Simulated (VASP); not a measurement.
# BaMgF4 (Cmc2_1) in VASP: single point with r2SCAN

Aim: the single point of BaMgF4 with r2SCAN.

All numbers are computed with VASP 6.6.1; they aren't measurements. Logs are shortened: lines on timing, memory, paths and dates and some standing lists are left out, and cuts for length are marked.

**1. The cell of the first run**

The structure is orthorhombic, space group Cmc2_1 (No. 36). Conventional cell: a = 4.147 Å, b = 14.584 Å, c = 5.851 Å, α = 90.00°, β = 90.00°, γ = 90.00°. Ba (site symmetry m) has 11 F at 2.62 to 3.34 Å within 3.5 Å. Within 2.6 Å of Mg (site symmetry m) lie 6 F at 1.94 to 2.08 Å. F (site symmetry m) has 1 Mg at 1.97 Å and 1 F at 2.58 Å within 2.6 Å. Within 2.6 Å of F (site symmetry m) lie 1 Mg at 1.94 Å. Within 2.6 Å of F (site symmetry m) lie 2 Mg at 1.96 to 2.02 Å and 1 F at 2.58 Å. F (site symmetry m) has 2 Mg at 2.08 Å within 2.7 Å.

**2. Single point, r2SCAN**

File POSCAR:

```
BaMgF4
1.0
    4.1474690000      0.0000000000      0.0000000000
    2.0737340000     -7.2917760000      0.0000000000
    0.0000000000      0.0000000000     -5.8506140000
Ba Mg F
2 2 8
Direct
    0.8516700000      0.2966600000      0.4638000000
    0.1483300000      0.7033400000      0.9638000000
    0.4142800000      0.1714400000      0.0000000000
    0.5857200000      0.8285600000      0.5000000000
    0.3044000000      0.3912000000      0.1947000000
    0.6956000000      0.6088000000      0.6947000000
    0.3346000000      0.3308000000      0.7347000000
    0.6654000000      0.6692000000      0.2347000000
    0.4750000000      0.0500000000      0.3105000000
    0.5250000000      0.9500000000      0.8105000000
    0.9212000000      0.1576000000      0.0079000000
    0.0788000000      0.8424000000      0.5079000000
```

File INCAR.step1:

```
  PREC = Accurate
  ENCUT = 520
  ISMEAR = 0
  SIGMA = 0.0112
  LREAL = F
  LASPH = T
  NELM = 80
  NBANDS = 52
  GGA = PE
  ALGO = Normal
  EDIFF = 1E-4
  LWAVE = T
  LCHARG = F
```

File INCAR.step2:

```
  PREC = Accurate
  ENCUT = 520
  EDIFF = 1E-7
  ISMEAR = 0
  SIGMA = 0.0112
  LREAL = F
  LASPH = T
  NELM = 80
  ALGO = Normal
  ISIF = 2
  LWAVE = F
  LCHARG = F
  METAGGA = R2SCAN
  LMIXTAU = T
  NBANDS = 52
  ISTART = 1
```

File KPOINTS:

```
Automatic mesh
0
Gamma
  7 7 5
```

Potentials or basis: VASP PAW PBE potentials, release 64 (Ba_sv, Mg, F).

The run is started by

```
$ cat potpaw_PBE.64/Ba_sv/POTCAR potpaw_PBE.64/Mg/POTCAR potpaw_PBE.64/F/POTCAR > POTCAR
$ cp INCAR.step1 INCAR
$ mpirun -np 1 vasp_std > vasp.out
$ cp INCAR.step2 INCAR
$ mpirun -np 1 vasp_std > vasp.out
```

OUTCAR:

```text
PREC = Accurate
   ENCUT = 520
   EDIFF = 1E-7
   ISMEAR = 0
   LREAL = F
   LASPH = T
   NELM = 80
   ISIF = 2
   METAGGA = R2SCAN
   ISTART = 1

 ion  position               nearest neighbor table
   1  0.852  0.297  0.464-   7 2.62   7 2.62   6 2.65   5 2.69   5 2.69  11 2.85   9 2.89   9 2.89
                             8 3.03  12 3.32   3 3.54   3 3.54   3 3.87   3 3.87   4 3.88   4 4.00
   2  0.148  0.703  0.964-   8 2.62   8 2.62   5 2.65   6 2.69   6 2.69  12 2.85  10 2.89  10 2.89
                             7 3.03  11 3.32   4 3.54   4 3.54   4 3.87   4 3.87   3 3.88   3 4.00
   3  0.414  0.171  0.000-   7 1.94  10 1.96   5 1.97   9 2.02  11 2.08  11 2.08   1 3.54   1 3.54
                             1 3.87   1 3.87   2 3.88   2 4.00   2 4.00
   4  0.586  0.829  0.500-   8 1.94   9 1.96   6 1.97  10 2.02  12 2.08  12 2.08   2 3.54   2 3.54
                             2 3.87   2 3.87   1 3.88   1 4.00   1 4.00
   5  0.304  0.391  0.195-   3 1.97   2 2.65   1 2.69   1 2.69
   6  0.696  0.609  0.695-   4 1.97   1 2.65   2 2.69   2 2.69
   7  0.335  0.331  0.735-   3 1.94   1 2.62   1 2.62   2 3.03
   8  0.665  0.669  0.235-   4 1.94   2 2.62   2 2.62   1 3.03
   9  0.475  0.050  0.310-   4 1.96   3 2.02   1 2.89   1 2.89
  10  0.525  0.950  0.810-   3 1.96   4 2.02   2 2.89   2 2.89
  11  0.921  0.158  0.008-   3 2.08   3 2.08   1 2.85   2 3.32
  12  0.079  0.842  0.508-   4 2.08   4 2.08   2 2.85   1 3.32

  LATTYP: Found a base centered orthorhombic cell.
 ALAT       =     4.1474690000
 B/A-ratio  =     3.5162534066
 C/A-ratio  =     1.4106468306

  Lattice vectors:

 A1 = (   2.0737350000,   7.2917760000,   0.0000000000)
 A2 = (   2.0737340000,  -7.2917760000,   0.0000000000)
 A3 = (   0.0000000000,   0.0000000000,  -5.8506140000)

Analysis of symmetry for initial positions (statically):
=====================================================================
 Subroutine PRICEL returns:
 Original cell was already a primitive cell.

 Routine SETGRP: Setting up the symmetry group for a
 base centered orthorhombic supercell.

 Subroutine GETGRP returns: Found  4 space group operations
 (whereof  2 operations were pure point group operations)
 out of a pool of  8 trial point group operations.

The static configuration has the point symmetry C_1h.
 The point group associated with its full space group is C_2v.

Analysis of symmetry for dynamics (positions and initial velocities):
=====================================================================
 Subroutine PRICEL returns:
 Original cell was already a primitive cell.

 Routine SETGRP: Setting up the symmetry group for a
 base centered orthorhombic supercell.

 Subroutine GETGRP returns: Found  4 space group operations
 (whereof  2 operations were pure point group operations)
 out of a pool of  8 trial point group operations.

The dynamic configuration has the point symmetry C_1h.
 The point group associated with its full space group is C_2v.

 Subroutine INISYM returns: Found  4 space group operations
 (whereof  2 operations are pure point group operations),
 and found     1 'primitive' translations

----------------------------------------------------------------------------------------

                                     Primitive cell

  volume of cell :     176.9367

  direct lattice vectors                    reciprocal lattice vectors
     4.147469000  0.000000000  0.000000000     0.241110904  0.068570384  0.000000000
     2.073734000 -7.291776000  0.000000000     0.000000000 -0.137140801  0.000000000
     0.000000000  0.000000000 -5.850614000     0.000000000  0.000000000 -0.170922231

  length of vectors
     4.147469000  7.580921444  5.850614000     0.250671828  0.137140801  0.170922231

  position of ions in fractional coordinates (direct lattice)
     0.851670000  0.296660000  0.463800000
     0.148330000  0.703340000  0.963800000
     0.414280000  0.171440000  0.000000000
     0.585720000  0.828560000  0.500000000
     0.304400000  0.391200000  0.194700000
     0.695600000  0.608800000  0.694700000
     0.334600000  0.330800000  0.734700000
     0.665400000  0.669200000  0.234700000
     0.475000000  0.050000000  0.310500000
     0.525000000  0.950000000  0.810500000
     0.921200000  0.157600000  0.007900000
     0.078800000  0.842400000  0.507900000

  ion indices of the primitive-cell ions
   primitive index   ion index
                 1           1
                 2           2
                 3           3
                 4           4
                 5           5
                 6           6
                 7           7
                 8           8
                 9           9
                10          10
                11          11
                12          12

----------------------------------------------------------------------------------------

 KPOINTS: Automatic mesh

Automatic generation of k-mesh.
 Grid dimensions read from file:
 generate k-points for:    7    7    5

 Generating k-lattice:

  Cartesian coordinates                     Fractional coordinates (reciprocal lattice)
     0.034444415  0.009795769  0.000000000     0.142857143  0.000000000  0.000000000
     0.000000000 -0.019591543  0.000000000     0.000000000  0.142857143  0.000000000
     0.000000000  0.000000000 -0.034184446     0.000000000  0.000000000  0.200000000

  Length of vectors
     0.035810261  0.019591543  0.034184446

  Shift w.r.t. Gamma in fractional coordinates (k-lattice)
     0.000000000  0.000000000  0.000000000

 Subroutine IBZKPT returns following result:
 ===========================================

 Found     48 irreducible k-points:

 Following reciprocal coordinates:
            Coordinates               Weight
  0.000000  0.000000  0.000000      1.000000
  0.142857  0.000000  0.000000      4.000000
  0.285714  0.000000  0.000000      4.000000
  0.428571  0.000000  0.000000      4.000000
  0.000000  0.142857  0.000000      2.000000
  0.285714  0.142857  0.000000      2.000000
[... 16 lines left out ...]
  0.428571  0.142857  0.200000      8.000000
 -0.428571  0.142857  0.200000      8.000000
 [... further k-points ...]
   k-points           NKPTS =     48   k-points in BZ     NKDIM =     48   number of bands    NBANDS=     52
   number of dos      NEDOS =    301   number of ions     NIONS =     12
   total plane-waves  NPLWV =  86016
   dimension x,y,z NGX =    32 NGY =   56 NGZ =   48
   dimension x,y,z NGXF=    64 NGYF=  112 NGZF=   96
   ions per type =               2   2   8
   NGX,Y,Z   is equivalent  to a cutoff of  12.83, 12.28, 13.64 a.u.
   NGXF,Y,Z  is equivalent  to a cutoff of  25.65, 24.56, 27.28 a.u.
 SYSTEM =  unknown system
   PREC   = accura    normal or accurate (medium, high low for compatibility)
   ISTART =      1    job   : 0-new  1-cont  2-samecut
   ICHARG =      0    charge: 1-file 2-atom 10-const
   ISPIN  =      1    spin polarized calculation?
   LNONCOLLINEAR =      F non collinear calculations
   LSORBIT =      F    spin-orbit coupling
   LASPH  =      T    aspherical Exc in radial PAW
   ENCUT  =  520.0 eV  38.22 Ry    6.18 a.u.   7.71 14.10 10.88*2*pi/ulx,y,z
   NELM   =     80;   NELMIN=  2; NELMDL=  0     # of ELM steps
   EDIFF  = 0.1E-06   stopping-criterion for ELM
   LREAL  =      F    real-space projection
   EDIFFG = 0.1E-05   stopping-criterion for IOM
   NSW    =      0    number of steps for IOM
   IBRION =     -1    ionic relax: 0-MD 1-quasi-New 2-CG
   NFREE  =      0    steps in history (QN), initial steepest desc. (CG)
   ISIF   =      2    stress and relaxation
   ISYM   =      2    0-nonsym 1-usesym 2-fastsym
   POTIM  = 0.5000    time-step for ionic-motion
   TEBEG  =    0.0;   TEEND  =   0.0 temperature during run
   PSTRESS=    0.0 pullay stress
   NELECT =      80.0000    total number of electrons
   NUPDOWN=      -1.0000    fix difference up-down
   EMIN   =  10.00;   EMAX   =-10.00  energy-range for DOS
   EFERMI =   0.00;   METHOD = LEGACY
   ISMEAR =     0;   SIGMA  =   0.01  broadening in eV -4-tet -1-fermi 0-gaus
   EFERMI_NEDOS =   21; number of points for ismear=-14 and -15
   IALGO  =     38    algorithm
   IMIX   =      4    mixing-type and parameters
     AMIX     =   0.40;   BMIX     =  1.00
     AMIX_MAG =   1.60;   BMIX_MAG =  1.00
  volume/ion in A,a.u.               =      14.74        99.50
  Fermi-wavevector in a.u.,A,eV,Ry     =   1.256509  2.374457 21.481072  1.578814
  Thomas-Fermi vector in A             =   2.390213
   LORBIT       =      0    0 simple, 1 ext, 2 COOP (PROOUT), +10 PAW based schemes
   METAGGA = R2SCAN    functional components
   LHFCALC =     F    Hartree Fock is set to
   AEXX    =    0.0000 exact exchange contribution
   IVDW    =     0    specifies the selected vdW correction
   LEPSILON=     F    determine dielectric tensor
   LRPA    =     F    only Hartree local field effects (RPA)
 non-spin polarized calculation
 Gauss-broadening in eV      SIGMA  =   0.01
  energy-cutoff  :      520.00
  volume of cell :      176.94
 maximum number of plane-waves:      4785
   NGX = 15   NGY = 29   NGZ = 21

 number of electron      80.0000008 magnetization

 Free energy of the ion-electron system (eV)
  ---------------------------------------------------
  ext. energy  EPLUGINS =         0.00000000
  ---------------------------------------------------
  free energy    TOTEN  =      -134.05437182 eV

  energy without entropy =     -134.05437182  energy(sigma->0) =     -134.05437182

 E-fermi :  -2.0091     XC(G=0):  -9.8879

 val. band max:       -2.1100701933   @ k =   0.4286   0.1429   0.0000
 cond. band min:       5.7182600842   @ k =   0.0000   0.0000   0.0000
 fundamental gap:      7.8283302776
 Fermi energy:        -2.0091127934

 k-point     1 :       0.0000    0.0000    0.0000
  band No.  band energies     occupation
      1     -25.8310      2.00000
      2     -25.6802      2.00000
      3     -23.2525      2.00000
      4     -23.0914      2.00000
      5     -22.7819      2.00000
      6     -22.6799      2.00000
[... 44 lines left out ...]
     51      10.0579      0.00000
     52      10.1354      0.00000
[... 1263 lines left out ...]
     51      10.3367      0.00000
     52      10.9158      0.00000

 [... further k-points ...]
[... 5 lines left out ...]
  --------------------------------------------------------------------------------------
  -------------------------------------------------------------------------------------
  Total       -1.0537568     -1.2153611     -1.1666495     -0.0000001      0.0000000      0.0000000
  in kB       -9.5418603    -11.0052016    -10.5641141     -0.0000008      0.0000000      0.0000000
  external PRESSURE =     -10.3703920 kB  Pullay stress =       0.0000000 kB

 VOLUME and BASIS-vectors are now :
 -----------------------------------------------------------------------------
  energy-cutoff  :      520.00
  volume of cell :      176.94
      direct lattice vectors                 reciprocal lattice vectors
     4.147469000  0.000000000  0.000000000     0.241110904  0.068570384  0.000000000
     2.073734000 -7.291776000  0.000000000     0.000000000 -0.137140801  0.000000000
     0.000000000  0.000000000 -5.850614000     0.000000000  0.000000000 -0.170922231

 POSITION                                       TOTAL-FORCE (eV/Angst)
 -----------------------------------------------------------------------------------
      4.14747     -2.16318     -2.71351         0.000000      0.075646      0.062766
      2.07373     -5.12860     -5.63882        -0.000000     -0.075646      0.062766
      2.07373     -1.25010      0.00000         0.000000      0.090432      0.001239
      4.14747     -6.04167     -2.92531        -0.000000     -0.090432      0.001239
      2.07373     -2.85254     -1.13911         0.000000      0.037814      0.024633
      4.14747     -4.43923     -4.06442        -0.000000     -0.037814      0.024633
      2.07373     -2.41212     -4.29845        -0.000000     -0.009740     -0.097089
      4.14747     -4.87966     -1.37314         0.000000      0.009740     -0.097089
      2.07373     -0.36459     -1.81662         0.000000      0.032706      0.022442
      4.14747     -6.92719     -4.74192        -0.000000     -0.032706      0.022442
      4.14747     -1.14918     -0.04622        -0.000000     -0.012242     -0.013990
      2.07373     -6.14259     -2.97153         0.000000      0.012242     -0.013990
 -----------------------------------------------------------------------------------
    total drift:                                0.000000      0.000000      0.000560

  FREE ENERGIE OF THE ION-ELECTRON SYSTEM (eV)
  ---------------------------------------------------
  free  energy   TOTEN  =      -134.0543718188 eV

  energy  without entropy=     -134.0543718188  energy(sigma->0) =     -134.05437182
```

Wall time 14 min (1 thread of Intel Xeon Platinum 8488C (Sapphire Rapids), shared host); peak memory 0.55 GiB.

Results:

- Free energy: -134.0544 eV
- Pressure: -1.0 GPa
- Largest force: 0.098 eV/Å
- Band gap on the k mesh: 7.83 eV, indirect (least direct gap 7.89 eV)

Forces on the atoms (eV/Å):
```
Ba   0.000  0.076  0.063
Ba   0.000 -0.076  0.063
Mg   0.000  0.090  0.001
Mg   0.000 -0.090  0.001
F    0.000  0.038  0.025
F    0.000 -0.038  0.025
F    0.000 -0.010 -0.097
F    0.000  0.010 -0.097
F    0.000  0.033  0.022
F    0.000 -0.033  0.022
F    0.000 -0.012 -0.014
F    0.000  0.012 -0.014
```

Levels at points of the mesh, in eV from the valence-band top:
| k point | band 38 | band 39 | band 40 | band 41 | band 42 | band 43 |
| --- | --- | --- | --- | --- | --- | --- |
| (0.00, 0.00, 0.00) | -0.10 | -0.06 | -0.06 | 7.83 | 9.02 | 9.65 |

Caveat: the PAW data sets were made with another functional, which shifts forces and pressure a little; spin-orbit coupling is left out, which moves the levels of the heavy elements. r2SCAN opens gaps a little over a GGA but as a rule still falls short of measured ones.
